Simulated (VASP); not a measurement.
# YSi2 (P6/mmm) in VASP: further runs

YSi2 is run at these levels: PBEsol; tasks: single point, relaxation of cell and atoms.

All numbers are computed with VASP 6.6.1; they aren't measurements. Logs are shortened: lines on timing, memory, paths and dates and some standing lists are left out, and cuts for length are marked.

### Step 1. The cell of the first run

It takes space group P6/mmm (No. 191, hexagonal). The conventional cell has a = 4.067 Å, b = 4.067 Å, c = 3.893 Å, α = 90.00°, β = 90.00°, γ = 120.00°. Within 4.1 Å of Y (site symmetry 6/mmm) lie 12 Si at 3.05 Å and 8 Y at 3.89 to 4.07 Å. Si (site symmetry -6m2) has 3 Si at 2.35 Å and 6 Y at 3.05 Å within 3.1 Å.

### Step 2. Single point, PBEsol

The input, INCAR:

```
SYSTEM = YSi2
  PREC = Accurate
  ENCUT = 520
  EDIFF = 1E-6
  ISMEAR = 0
  SIGMA = 0.1
  LREAL = .FALSE.
  LASPH = .TRUE.
  NELM = 80
  ALGO = Normal
  ISIF = 2
  LWAVE = .FALSE.
  LCHARG = .TRUE.
  GGA = PS
  LELF = .TRUE.
  LVHAR = .TRUE.
  NBANDS = 16
```

The input, KPOINTS:

```
Automatic mesh
0
G
  12 12 10
  0 0 0
```

The input, POSCAR:

```
YSi2
1.0
    4.0668719429      0.0000000000      0.0000000000
   -2.0334359715      3.5220144165      0.0000000000
    0.0000000000      0.0000000000      3.8932811021
Y Si
1 2
Direct
    0.0000000000      0.0000000000      0.0000000000
    0.3333333333      0.6666666667      0.5000000000
    0.6666666667      0.3333333333      0.5000000000
```

Potentials or basis: VASP PAW PBE potentials, release 64 (Y_sv, Si).

Started as:

```
$ cat potpaw_PBE.64/Y_sv/POTCAR potpaw_PBE.64/Si/POTCAR > POTCAR
$ mpirun -np 1 vasp_std > vasp.out
```

OUTCAR:

```text
SYSTEM = YSi2
   PREC = Accurate
   ENCUT = 520
   EDIFF = 1E-6
   ISMEAR = 0
   LREAL = .FALSE.
   LASPH = .TRUE.
   NELM = 80
   ISIF = 2
   GGA = PS

 ion  position               nearest neighbor table
   1  0.000  0.000  0.000-   2 3.05   3 3.05   2 3.05   3 3.05   3 3.05   3 3.05   2 3.05   2 3.05
                             3 3.05   3 3.05   2 3.05   2 3.05
   2  0.333  0.667  0.500-   3 2.35   3 2.35   3 2.35   1 3.05   1 3.05   1 3.05   1 3.05   1 3.05
                             1 3.05
   3  0.667  0.333  0.500-   2 2.35   2 2.35   2 2.35   1 3.05   1 3.05   1 3.05   1 3.05   1 3.05
                             1 3.05

  LATTYP: Found a hexagonal cell.
 ALAT       =     4.0668719429
 C/A-ratio  =     0.9573158823

  Lattice vectors:

 A1 = (   4.0668719429,   0.0000000000,   0.0000000000)
 A2 = (  -2.0334359715,   3.5220144165,   0.0000000000)
 A3 = (   0.0000000000,   0.0000000000,   3.8932811021)

Analysis of symmetry for initial positions (statically):
=====================================================================
 Subroutine PRICEL returns:
 Original cell was already a primitive cell.

 Routine SETGRP: Setting up the symmetry group for a
 hexagonal supercell.

 Subroutine GETGRP returns: Found 24 space group operations
 (whereof 24 operations were pure point group operations)
 out of a pool of 24 trial point group operations.

The static configuration has the point symmetry D_6h.

Analysis of symmetry for dynamics (positions and initial velocities):
=====================================================================
 Subroutine PRICEL returns:
 Original cell was already a primitive cell.

 Routine SETGRP: Setting up the symmetry group for a
 hexagonal supercell.

 Subroutine GETGRP returns: Found 24 space group operations
 (whereof 24 operations were pure point group operations)
 out of a pool of 24 trial point group operations.

The dynamic configuration has the point symmetry D_6h.

 Subroutine INISYM returns: Found 24 space group operations
 (whereof 24 operations are pure point group operations),
 and found     1 'primitive' translations

----------------------------------------------------------------------------------------

                                     Primitive cell

  volume of cell :      55.7657

  direct lattice vectors                    reciprocal lattice vectors
     4.066871943  0.000000000  0.000000000     0.245889227  0.141964212  0.000000000
    -2.033435971  3.522014416  0.000000000     0.000000000  0.283928423  0.000000000
     0.000000000  0.000000000  3.893281102     0.000000000  0.000000000  0.256852761

[... 89 lines left out ...]
   IBRION =     -1    ionic relax: 0-MD 1-quasi-New 2-CG
   NFREE  =      0    steps in history (QN), initial steepest desc. (CG)
   ISIF   =      2    stress and relaxation
   ISYM   =      2    0-nonsym 1-usesym 2-fastsym
   POTIM  = 0.5000    time-step for ionic-motion
   TEBEG  =    0.0;   TEEND  =   0.0 temperature during run
   PSTRESS=    0.0 pullay stress
   NELECT =      19.0000    total number of electrons
   NUPDOWN=      -1.0000    fix difference up-down
   EMIN   =  10.00;   EMAX   =-10.00  energy-range for DOS
   EFERMI =   0.00;   METHOD = LEGACY
   ISMEAR =     0;   SIGMA  =   0.10  broadening in eV -4-tet -1-fermi 0-gaus
   EFERMI_NEDOS =   21; number of points for ismear=-14 and -15
   IALGO  =     38    algorithm
   IMIX   =      4    mixing-type and parameters
     AMIX     =   0.40;   BMIX     =  1.00
     AMIX_MAG =   1.60;   BMIX_MAG =  1.00
  volume/ion in A,a.u.               =      18.59       125.44
  Fermi-wavevector in a.u.,A,eV,Ry     =   1.143414  2.160739 17.788202  1.307396
  Thomas-Fermi vector in A             =   2.280109
   LORBIT       =      0    0 simple, 1 ext, 2 COOP (PROOUT), +10 PAW based schemes
   GGA     = PS    functional components
   LHFCALC =     F    Hartree Fock is set to
   AEXX    =    0.0000 exact exchange contribution
   IVDW    =     0    specifies the selected vdW correction
   LEPSILON=     F    determine dielectric tensor
   LRPA    =     F    only Hartree local field effects (RPA)
 non-spin polarized calculation
 Gauss-broadening in eV      SIGMA  =   0.10
  energy-cutoff  :      520.00
  volume of cell :       55.77
 maximum number of plane-waves:      1529
   NGX = 15   NGY = 15   NGZ = 15

 number of electron      18.9999999 magnetization

 Free energy of the ion-electron system (eV)
  ---------------------------------------------------
  ext. energy  EPLUGINS =         0.00000000
  ---------------------------------------------------
  free energy    TOTEN  =       -20.17404401 eV

  energy without entropy =      -20.16478214  energy(sigma->0) =      -20.16941307

 E-fermi :   7.1940     XC(G=0): -10.7751

 val. band max:        7.1737301683   @ k =   0.0833   0.0833   0.0000
 cond. band min:       7.1983214804   @ k =   0.1667   0.1667   0.5000
 fundamental gap:      0.0245913121
 Fermi energy:         7.1940025558

 k-point     1 :       0.0000    0.0000    0.0000
  band No.  band energies     occupation
      1     -35.2397      2.00000
      2     -15.2707      2.00000
      3     -15.2705      2.00000
      4     -15.2705      2.00000
      5      -4.9772      2.00000
      6       3.6946      2.00000
[... 433 lines left out ...]
      3     -15.2992      2.00000
      4     -15.2695      2.00000
      5      -3.5944      2.00000
      6      -0.0565      2.00000
[... 8 lines left out ...]
     15      11.6693      0.00000
     16      12.3210      0.00000

 [... further k-points ...]

------------------------ aborting loop because EDIFF is reached ----------------------------------------

  FORCE on cell =-STRESS in cart. coord.  units (eV):
  Direction    XX          YY          ZZ          XY          YZ          ZX
  --------------------------------------------------------------------------------------
  -------------------------------------------------------------------------------------
  Total        0.0050388      0.0050388     -0.0101655     -0.0000000     -0.0000000      0.0000000
  in kB        0.1447669      0.1447669     -0.2920603     -0.0000000     -0.0000000      0.0000000
  external PRESSURE =      -0.0008422 kB  Pullay stress =       0.0000000 kB

 VOLUME and BASIS-vectors are now :
 -----------------------------------------------------------------------------
  energy-cutoff  :      520.00
  volume of cell :       55.77
      direct lattice vectors                 reciprocal lattice vectors
     4.066871943  0.000000000  0.000000000     0.245889227  0.141964212  0.000000000
    -2.033435971  3.522014416  0.000000000     0.000000000  0.283928423  0.000000000
     0.000000000  0.000000000  3.893281102     0.000000000  0.000000000  0.256852761

 POSITION                                       TOTAL-FORCE (eV/Angst)
 -----------------------------------------------------------------------------------
      0.00000      0.00000      0.00000         0.000000      0.000000      0.000000
     -0.00000      2.34801      1.94664         0.000000     -0.000000     -0.000000
      2.03344      1.17400      1.94664        -0.000000      0.000000      0.000000
 -----------------------------------------------------------------------------------
    total drift:                                0.000000     -0.000000      0.000000

  FREE ENERGIE OF THE ION-ELECTRON SYSTEM (eV)
  ---------------------------------------------------
  free  energy   TOTEN  =       -20.1740440127 eV

  energy  without entropy=      -20.1647821353  energy(sigma->0) =      -20.16941307
```

stdout:

```text
POSCAR found type information on POSCAR Y Si
 POSCAR found :  2 types and       3 ions
 scaLAPACK will be used
 -----------------------------------------------------------------------------
|                                                                             |
|                                                                             |
|     You enforced a specific xc type in the INCAR file but a different       |
|     I HOPE YOU KNOW WHAT YOU ARE DOING!                                     |
|                                                                             |
 -----------------------------------------------------------------------------

 LDA part: xc-table for (Slater+PW92), standard interpolation
 POSCAR, INCAR and KPOINTS ok, starting setup
 FFT: planning ... GRIDC
 FFT: planning ... GRID_SOFT
 FFT: planning ... GRID
 WAVECAR not read
 entering main loop
```

Run time: 76 s. Hardware: 1 thread of Intel Xeon Platinum 8488C (Sapphire Rapids), shared host; peak memory 0.26 GiB.

What came out:

```yaml
Free_energy: -20.1740 eV
Pressure: 0.0 GPa
Band_gap_on_the_k_mesh: zero (an odd number of electrons rules out a gap without spin polarisation)
```

Caveat: the PAW data sets were made with another functional, which shifts forces and pressure a little.

### Step 3. Relaxation of cell and atoms, PBEsol

This run uses another cell than the first one, of 19.23 Å³/atom.

The input, INCAR:

```
SYSTEM = YSi2
PREC = Accurate
ENCUT = 600
EDIFF = 1E-7
ISMEAR = 0
SIGMA = 0.1
LREAL = .FALSE.
LASPH = .TRUE.
NELM = 100
ALGO = Normal
ISIF = 3
LWAVE = .FALSE.
LCHARG = .FALSE.
GGA = PS
IBRION = 2
NSW = 70
EDIFFG = -0.005
```

The input, KPOINTS:

```
regular mesh
0
G
  12 12 10
  0 0 0
```

The input, POSCAR:

```
YSi2
1.0
    4.1020906136      0.0000000000      0.0000000000
   -2.0510453068      3.5525146800      0.0000000000
    0.0000000000      0.0000000000      3.9580049847
Y Si
1 2
Direct
    0.0000000000      0.0000000000      0.0000000000
    0.3333333333      0.6666666667      0.5000000000
    0.6666666667      0.3333333333      0.5000000000
```

Potentials or basis: VASP PAW PBE potentials, release 64 (Y_sv, Si).

Started as:

```
$ cat potpaw_PBE.64/Y_sv/POTCAR potpaw_PBE.64/Si/POTCAR > POTCAR
$ mpirun -np 1 vasp_std > vasp.out
```

Run time: 5.1 min. Hardware: 1 thread of Intel Xeon Platinum 8488C (Sapphire Rapids), shared host; peak memory 0.3 GiB.

Results (log left out):

```yaml
Free_energy: -20.1743 eV
Relaxed_volume: 18.59 Å³/atom
Relaxed_cell: a = 4.067 Å, b = 4.067 Å, c = 3.892 Å, α = 90.00°, β = 90.00°, γ = 120.00°
Space_group_after_relaxing_to_0.1_Å: P6/mmm (No. 191)
Energy_gained_by_relaxing: 5.9 meV/atom
Ionic_steps: 5
Pressure_after_relaxing: 0.0 GPa
Band_gap_on_the_k_mesh: zero (an odd number of electrons rules out a gap without spin polarisation)
```

The path:
```tsv
step	energy change (eV)	largest force (eV/Å)	pressure (GPa)	volume (Å³)
1	0.0000	0.0000	-2.80	57.68
2	-0.0128	0.0000	1.54	54.92
3	-0.0170	0.0000	0.02	55.80
4	-0.0174	0.0000	0.01	55.78
5	-0.0176	0.0000	0.00	55.76
```

Final structure:
```
Y Si
1.0
     4.06717    0.00000    0.00000
    -2.03359    3.52227    0.00000
     0.00000    0.00000    3.89214
Y Si
1 2
Direct
  0.00000 0.00000 0.00000
  0.33333 0.66667 0.50000
  0.66667 0.33333 0.50000
```

Levels at points of the mesh, in eV from the Fermi level:
```tsv
k point	band 5	band 6	band 7	band 8	band 9	band 10	band 11	band 12	band 13
(0.00, 0.00, 0.00)	-12.17	-3.50	-3.50	-2.00	-1.43	-1.24	1.05	1.05	2.63
(0.50, 0.00, 0.00)	-9.71	-8.79	-3.93	-2.71	-2.29	1.11	1.64	2.87	2.87
(0.00, 0.00, 0.50)	-11.02	-6.11	-2.51	-2.51	-1.24	-1.24	-0.05	0.53	0.53
(0.50, 0.00, 0.50)	-9.87	-7.66	-4.56	-3.44	-3.26	-0.27	3.56	3.64	4.08
```

Caveat: the PAW data sets were made with another functional, which shifts forces and pressure a little.

The gap in the log of VASP goes by the Fermi energy; the results here count the filled bands.